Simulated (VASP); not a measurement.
# TaRh3 (P1) in VASP: further runs

Runs on TaRh3. Level: PBEsol+D4. Tasks: single point.

Everything below comes from runs of VASP 6.6.1. Logs are shortened: lines on timing, memory, paths and dates and some standing lists are left out, and cuts for length are marked.

## (1) The cell of the first run

The typed cell holds 8 atoms: a = 7.636 Å, b = 3.818 Å, c = 3.818 Å, α = 90.00°, β = 90.00°, γ = 90.00°.

## (2) Single point, PBEsol+D4

The input, INCAR:

```
PREC = Accurate
ENCUT = 400
EDIFF = 1E-6
ISMEAR = -1
SIGMA = 0.1
LREAL = False
LASPH = True
NELM = 120
ALGO = Normal
ISIF = 2
LWAVE = False
LCHARG = False
GGA = PS
IVDW = 13
NBANDS = 66
GGA_COMPAT = False
```

The input, KPOINTS:

```
regular mesh
0
Gamma
  1 2 2
```

The input, POSCAR:

```
TaRh3
1.0
    7.6358680000      0.0000000000      0.0000000000
    0.0000000000      3.8179340000      0.0000000000
    0.0000000000      0.0000000000      3.8179340000
Ta Rh
2 6
Direct
   -0.0013060729     -0.0020490139     -0.0036407125
    0.5001329253     -0.0009764443     -0.0014672857
   -0.0025935493      0.5033358356      0.5013627789
    0.2483488452      0.0063793664      0.5017231833
    0.2487295485      0.5124522844     -0.0034935125
    0.4914713036      0.5069995972      0.4948472132
    0.7497867957      0.0016886096      0.5013399917
    0.7451133257      0.5173376491     -0.0059338375
```

Potentials or basis: VASP PAW PBE potentials, release 64 (Ta_pv, Rh_pv).

The run is started by

```bash
$ cat potpaw_PBE.64/Ta_pv/POTCAR potpaw_PBE.64/Rh_pv/POTCAR > POTCAR
$ mpirun -np 1 vasp_std > vasp.out
```

OUTCAR:

```text
PREC = Accurate
   ENCUT = 400
   EDIFF = 1E-6
   ISMEAR = -1
   LREAL = False
   LASPH = True
   NELM = 120
   ISIF = 2
   GGA = PS
   IVDW = 13

 ion  position               nearest neighbor table
   1  0.999  0.998  0.996-   5 2.66   8 2.67   3 2.67   7 2.68   4 2.68   3 2.70   3 2.70   7 2.71
                             4 2.71   3 2.73   5 2.74   8 2.77
   2  0.500  0.999  0.999-   8 2.62   6 2.67   5 2.67   6 2.69   7 2.69   4 2.70   7 2.71   6 2.71
                             4 2.72   8 2.72   6 2.73   5 2.74
   3  0.997  0.503  0.501-   1 2.67   7 2.68   7 2.69   8 2.69   5 2.69   4 2.70   1 2.70   1 2.70
                             4 2.71   5 2.72   1 2.73   8 2.73
   4  0.248  0.006  0.502-   6 2.66   6 2.66   5 2.67   1 2.68   3 2.70   5 2.70   2 2.70   5 2.70
                             1 2.71   3 2.71   2 2.72   5 2.73
   5  0.249  0.512  0.997-   6 2.66   1 2.66   6 2.67   4 2.67   2 2.67   3 2.69   4 2.70   4 2.70
                             3 2.72   4 2.73   1 2.74   2 2.74
   6  0.491  0.507  0.495-   5 2.66   4 2.66   4 2.66   5 2.67   2 2.67   2 2.69   2 2.71   8 2.72
                             8 2.72   7 2.73   2 2.73   7 2.76
   7  0.750  0.002  0.501-   8 2.64   8 2.68   1 2.68   3 2.68   2 2.69   3 2.69   2 2.71   1 2.71
                             8 2.72   6 2.73   6 2.76   8 2.76
   8  0.745  0.517  0.994-   2 2.62   7 2.64   1 2.67   7 2.68   3 2.69   6 2.72   6 2.72   2 2.72
                             7 2.72   3 2.73   7 2.76   1 2.77

  LATTYP: Found a simple tetragonal cell.
 ALAT       =     3.8179340000
 C/A-ratio  =     2.0000000000

  Lattice vectors:

 A1 = (   0.0000000000,   3.8179340000,   0.0000000000)
 A2 = (   0.0000000000,   0.0000000000,   3.8179340000)
 A3 = (   7.6358680000,   0.0000000000,   0.0000000000)

Analysis of symmetry for initial positions (statically):
=====================================================================
 Subroutine PRICEL returns:
 Original cell was already a primitive cell.

 Routine SETGRP: Setting up the symmetry group for a
 simple tetragonal supercell.

 Subroutine GETGRP returns: Found  1 space group operations
 (whereof  1 operations were pure point group operations)
 out of a pool of 16 trial point group operations.

The static configuration has the point symmetry C_1 .

Analysis of symmetry for dynamics (positions and initial velocities):
=====================================================================
 Subroutine PRICEL returns:
 Original cell was already a primitive cell.

 Routine SETGRP: Setting up the symmetry group for a
 simple tetragonal supercell.

 Subroutine GETGRP returns: Found  1 space group operations
 (whereof  1 operations were pure point group operations)
 out of a pool of 16 trial point group operations.

The dynamic configuration has the point symmetry C_1 .

 Subroutine INISYM returns: Found  1 space group operations
 (whereof  1 operations are pure point group operations),
 and found     1 'primitive' translations

----------------------------------------------------------------------------------------

                                     Primitive cell

  volume of cell :     111.3051

  direct lattice vectors                    reciprocal lattice vectors
     7.635868000  0.000000000  0.000000000     0.130960881  0.000000000  0.000000000
     0.000000000  3.817934000  0.000000000     0.000000000  0.261921762  0.000000000
     0.000000000  0.000000000  3.817934000     0.000000000  0.000000000  0.261921762

  length of vectors
     7.635868000  3.817934000  3.817934000     0.130960881  0.261921762  0.261921762

  position of ions in fractional coordinates (direct lattice)
     0.998693927  0.997950986  0.996359287
     0.500132925  0.999023556  0.998532714
     0.997406451  0.503335836  0.501362779
     0.248348845  0.006379366  0.501723183
     0.248729549  0.512452284  0.996506487
     0.491471304  0.506999597  0.494847213
     0.749786796  0.001688610  0.501339992
     0.745113326  0.517337649  0.994066162

  ion indices of the primitive-cell ions
   primitive index   ion index
                 1           1
                 2           2
                 3           3
                 4           4
                 5           5
                 6           6
                 7           7
                 8           8

----------------------------------------------------------------------------------------

 KPOINTS: regular mesh

Automatic generation of k-mesh.
 Grid dimensions read from file:
 generate k-points for:    1    2    2

 Generating k-lattice:

  Cartesian coordinates                     Fractional coordinates (reciprocal lattice)
     0.130960881  0.000000000  0.000000000     1.000000000  0.000000000  0.000000000
     0.000000000  0.130960881  0.000000000     0.000000000  0.500000000  0.000000000
     0.000000000  0.000000000  0.130960881     0.000000000  0.000000000  0.500000000

  Length of vectors
     0.130960881  0.130960881  0.130960881

  Shift w.r.t. Gamma in fractional coordinates (k-lattice)
     0.000000000  0.000000000  0.000000000

 Subroutine IBZKPT returns following result:
 ===========================================

 Found      4 irreducible k-points:

 Following reciprocal coordinates:
            Coordinates               Weight
  0.000000  0.000000  0.000000      1.000000
  0.000000  0.500000  0.000000      1.000000
  0.000000  0.000000  0.500000      1.000000
  0.000000  0.500000  0.500000      1.000000
   k-points           NKPTS =      4   k-points in BZ     NKDIM =      4   number of bands    NBANDS=     66
   number of dos      NEDOS =    301   number of ions     NIONS =      8
   total plane-waves  NPLWV =  39200
   dimension x,y,z NGX =    50 NGY =   28 NGZ =   28
   dimension x,y,z NGXF=   100 NGYF=   56 NGZF=   56
   ions per type =               2   6
   NGX,Y,Z   is equivalent  to a cutoff of  10.89, 12.19, 12.19 a.u.
   NGXF,Y,Z  is equivalent  to a cutoff of  21.77, 24.38, 24.38 a.u.
 SYSTEM =  unknown system
   PREC   = accura    normal or accurate (medium, high low for compatibility)
   ISTART =      0    job   : 0-new  1-cont  2-samecut
   ICHARG =      2    charge: 1-file 2-atom 10-const
   ISPIN  =      1    spin polarized calculation?
   LNONCOLLINEAR =      F non collinear calculations
   LSORBIT =      F    spin-orbit coupling
   LASPH  =      T    aspherical Exc in radial PAW
   ENCUT  =  400.0 eV  29.40 Ry    5.42 a.u.  12.45  6.23  6.23*2*pi/ulx,y,z
   NELM   =    120;   NELMIN=  2; NELMDL= -5     # of ELM steps
   EDIFF  = 0.1E-05   stopping-criterion for ELM
   LREAL  =      F    real-space projection
   EDIFFG = 0.1E-04   stopping-criterion for IOM
   NSW    =      0    number of steps for IOM
   IBRION =     -1    ionic relax: 0-MD 1-quasi-New 2-CG
   NFREE  =      0    steps in history (QN), initial steepest desc. (CG)
   ISIF   =      2    stress and relaxation
   ISYM   =      2    0-nonsym 1-usesym 2-fastsym
   POTIM  = 0.5000    time-step for ionic-motion
   TEBEG  =    0.0;   TEEND  =   0.0 temperature during run
   PSTRESS=    0.0 pullay stress
   NELECT =     112.0000    total number of electrons
   NUPDOWN=      -1.0000    fix difference up-down
   EMIN   =  10.00;   EMAX   =-10.00  energy-range for DOS
   EFERMI =   0.00;   METHOD = LEGACY
   ISMEAR =    -1;   SIGMA  =   0.10  broadening in eV -4-tet -1-fermi 0-gaus
   EFERMI_NEDOS =   21; number of points for ismear=-14 and -15
   IALGO  =     38    algorithm
   IMIX   =      4    mixing-type and parameters
     AMIX     =   0.40;   BMIX     =  1.00
     AMIX_MAG =   1.60;   BMIX_MAG =  1.00
  volume/ion in A,a.u.               =      13.91        93.89
  Fermi-wavevector in a.u.,A,eV,Ry     =   1.640498  3.100092 36.616466  2.691234
  Thomas-Fermi vector in A             =   2.731126
   LORBIT       =      0    0 simple, 1 ext, 2 COOP (PROOUT), +10 PAW based schemes
   GGA     = PS    functional components
   LHFCALC =     F    Hartree Fock is set to
   AEXX    =    0.0000 exact exchange contribution
   IVDW    =    13    specifies the selected vdW correction
   LEPSILON=     F    determine dielectric tensor
   LRPA    =     F    only Hartree local field effects (RPA)
 non-spin polarized calculation
  energy-cutoff  :      400.00
  volume of cell :      111.31
 maximum number of plane-waves:      2088
 NGX is ok and might be reduce to    50
   NGX = 25   NGY = 13   NGZ = 13

 number of electron     112.0000024 magnetization

 Free energy of the ion-electron system (eV)
  ---------------------------------------------------
  ext. energy  EPLUGINS =         0.00000000
  ---------------------------------------------------
  free energy    TOTEN  =       -77.55773041 eV

  energy without entropy =      -77.12041519  energy(sigma->0) =      -77.33907280

 E-fermi :  11.5542     XC(G=0): -14.1344

 val. band max:       11.5422351573   @ k =   0.0000   0.0000   0.0000
 cond. band min:      11.5718037364   @ k =   0.0000   0.5000   0.5000
 fundamental gap:      0.0295685791
 Fermi energy:        11.5542235774

 k-point     1 :       0.0000    0.0000    0.0000
  band No.  band energies     occupation
      1     -35.7130      2.00000
      2     -35.7098      2.00000
      3     -35.7067      2.00000
      4     -35.6144      2.00000
      5     -35.6051      2.00000
      6     -35.5102      2.00000
[... 58 lines left out ...]
     65      14.3046      0.00000
     66      14.4759      0.00000

 k-point     2 :       0.0000    0.5000    0.0000
  band No.  band energies     occupation
      1     -35.6701      2.00000
      2     -35.6333      2.00000
      3     -35.6162      2.00000
      4     -35.6151      2.00000
      5     -35.5078      2.00000
      6     -35.4870      2.00000
[... 58 lines left out ...]
     65      13.0950      0.00000
     66      14.1205      0.00000

 k-point     3 :       0.0000    0.0000    0.5000
  band No.  band energies     occupation
      1     -35.6787      2.00000
      2     -35.6413      2.00000
      3     -35.6108      2.00000
      4     -35.6027      2.00000
      5     -35.5057      2.00000
      6     -35.4898      2.00000
[... 58 lines left out ...]
     65      13.0824      0.00000
     66      14.1153      0.00000

 k-point     4 :       0.0000    0.5000    0.5000
  band No.  band energies     occupation
      1     -35.8390      2.00000
      2     -35.6942      2.00000
      3     -35.6874      2.00000
      4     -35.6848      2.00000
      5     -35.6720      2.00000
      6     -35.6353      2.00000
[... 58 lines left out ...]
     65      13.8532      0.00000
     66      13.8643      0.00000

------------------------ aborting loop because EDIFF is reached ----------------------------------------

  DFT-D4 for vdW energy calculation

  Edisp (eV):   -3.31498

  FORCE on cell =-STRESS in cart. coord.  units (eV):
  Direction    XX          YY          ZZ          XY          YZ          ZX
  --------------------------------------------------------------------------------------
  -------------------------------------------------------------------------------------
  Total       3.05833     3.43529     3.29887    -0.05236    -0.21895     0.01930
  in kB      44.02294    49.44916    47.48539    -0.75375    -3.15166     0.27788
  external pressure =       46.99 kB  Pullay stress =        0.00 kB

 VOLUME and BASIS-vectors are now :
 -----------------------------------------------------------------------------
  energy-cutoff  :      400.00
  volume of cell :      111.31
      direct lattice vectors                 reciprocal lattice vectors
     7.635868000  0.000000000  0.000000000     0.130960881  0.000000000  0.000000000
     0.000000000  3.817934000  0.000000000     0.000000000  0.261921762  0.000000000
     0.000000000  0.000000000  3.817934000     0.000000000  0.000000000  0.261921762

 POSITION                                       TOTAL-FORCE (eV/Angst)
 -----------------------------------------------------------------------------------
      7.62589      3.81011      3.80403         0.033787     -0.013646     -0.016431
      3.81895      3.81421      3.81233        -0.093676      0.011882     -0.012564
      7.61606      1.92170      1.91417        -0.343020      0.116770     -0.085706
      1.89636      0.02436      1.91555        -0.073308     -0.063708     -0.035673
      1.89927      1.95651      3.80460        -0.173033      0.005782      0.017158
      3.75281      1.93569      1.88929         0.607132     -0.011163      0.098484
      5.72527      0.00645      1.91408        -0.087376      0.163828     -0.091373
      5.68959      1.97516      3.79528         0.129493     -0.209745      0.126104
 -----------------------------------------------------------------------------------
    total drift:                                0.000677     -0.000565      0.000410

  FREE ENERGIE OF THE ION-ELECTRON SYSTEM (eV)
  ---------------------------------------------------
  free  energy   TOTEN  =       -80.8727066424 eV

  energy  without entropy=      -80.4353914281  energy(sigma->0) =      -80.65404904
```

It took 34 s on 1 thread of Intel Xeon Platinum 8488C (Sapphire Rapids), shared host; peak memory 0.19 GiB.

Results:

- Free energy: -80.8727 eV
- Pressure: 4.7 GPa
- Largest force: 0.615 eV/Å
- Band gap on the k mesh: zero (bands 56 and 57 overlap by 1.25 eV)
- Dispersion energy per atom: -0.414 eV

Forces on the atoms (eV/Å):
```
Ta   0.034 -0.014 -0.016
Ta  -0.094  0.012 -0.013
Rh  -0.343  0.117 -0.086
Rh  -0.073 -0.064 -0.036
Rh  -0.173  0.006  0.017
Rh   0.607 -0.011  0.098
Rh  -0.087  0.164 -0.091
Rh   0.129 -0.210  0.126
```

Stress tensor (GPa, compression positive):
```
 4.40 -0.08  0.03
-0.08  4.94 -0.32
 0.03 -0.32  4.75
```

Caveat: the k points lie up to 0.82 Å⁻¹ apart, too coarse for converged energies and pressures of a metal; the PAW data sets were made with another functional, which shifts forces and pressure a little; spin-orbit coupling is left out, which moves the levels of the heavy elements.

## (3) Single point, PBEsol+D4

The input, INCAR:

```
SYSTEM = TaRh3
ALGO = Normal
EDIFF = 1E-6
ENCUT = 400
GGA = PS
GGA_COMPAT = .FALSE.
ISIF = 2
ISMEAR = -1
IVDW = 13
LASPH = .TRUE.
LCHARG = .FALSE.
LREAL = .FALSE.
LWAVE = .FALSE.
NBANDS = 66
NELM = 120
PREC = Accurate
SIGMA = 0.1
```

The input, KPOINTS:

```
k-points
0
G
  1 2 2
  0 0 0
```

The input, POSCAR:

```
TaRh3
1.0
    7.6389410000      0.0000000000      0.0000000000
    0.0000000000      3.8194700000      0.0000000000
    0.0000000000      0.0000000000      3.8194700000
Ta Rh
2 6
Direct
   -0.0007036316     -0.0027346726     -0.0026940911
    0.5008547651     -0.0043375128     -0.0019958266
   -0.0010870617      0.5012883987      0.5052214051
    0.2494819635      0.0029899436      0.4979714463
    0.2516068654      0.5063812518     -0.0070240112
    0.4952911667      0.5079529359      0.4989328362
    0.7485782388      0.0040958562      0.4966204735
    0.7477155538      0.5141514399     -0.0021649601
```

Potentials or basis: VASP PAW PBE potentials, release 64 (Ta_pv, Rh_pv).

The run is started by

```bash
$ cat potpaw_PBE.64/Ta_pv/POTCAR potpaw_PBE.64/Rh_pv/POTCAR > POTCAR
$ mpirun -np 1 vasp_std > vasp.out
```

It took 33 s on 1 thread of Intel Xeon Platinum 8488C (Sapphire Rapids), shared host; peak memory 0.19 GiB.

Results (log left out):

* Free energy: -80.8863 eV
* Pressure: 4.2 GPa
* Largest force: 0.389 eV/Å
* Band gap on the k mesh: zero (bands 56 and 57 overlap by 1.24 eV)
* Dispersion energy per atom: -0.414 eV

Forces on the atoms (eV/Å):
```
Ta   0.072 -0.007 -0.030
Ta  -0.115  0.008 -0.003
Rh  -0.212  0.129 -0.126
Rh  -0.108 -0.001 -0.029
Rh  -0.211  0.039  0.154
Rh   0.383 -0.065  0.020
Rh   0.054  0.042  0.046
Rh   0.138 -0.145 -0.030
```

Stress tensor (GPa, compression positive):
```
 4.17 -0.07 -0.15
-0.07  4.07  0.07
-0.15  0.07  4.35
```

Levels at points of the mesh, in eV from the Fermi level:
| k point | band 52 | band 53 | band 54 | band 55 | band 56 | band 57 | band 58 | band 59 |
| --- | --- | --- | --- | --- | --- | --- | --- | --- |
| (0.00, 0.00, 0.00) | -0.75 | -0.01 | 0.05 | 0.07 | 0.48 | 0.49 | 0.49 | 0.51 |
| (0.00, 0.50, 0.00) | -2.05 | -2.04 | -1.89 | -1.80 | -1.61 | -0.76 | 0.04 | 0.05 |
| (0.00, 0.00, 0.50) | -2.04 | -2.03 | -1.90 | -1.80 | -1.62 | -0.75 | 0.05 | 0.06 |
| (0.00, 0.50, 0.50) | -1.80 | -1.61 | -0.04 | 0.03 | 0.04 | 0.06 | 0.17 | 0.17 |

Caveat: the k points lie up to 0.82 Å⁻¹ apart, too coarse for converged energies and pressures of a metal; the PAW data sets were made with another functional, which shifts forces and pressure a little; spin-orbit coupling is left out, which moves the levels of the heavy elements.

[end of part 1 of 2]

The gap in the log of VASP goes by the Fermi energy; the results here count the filled bands.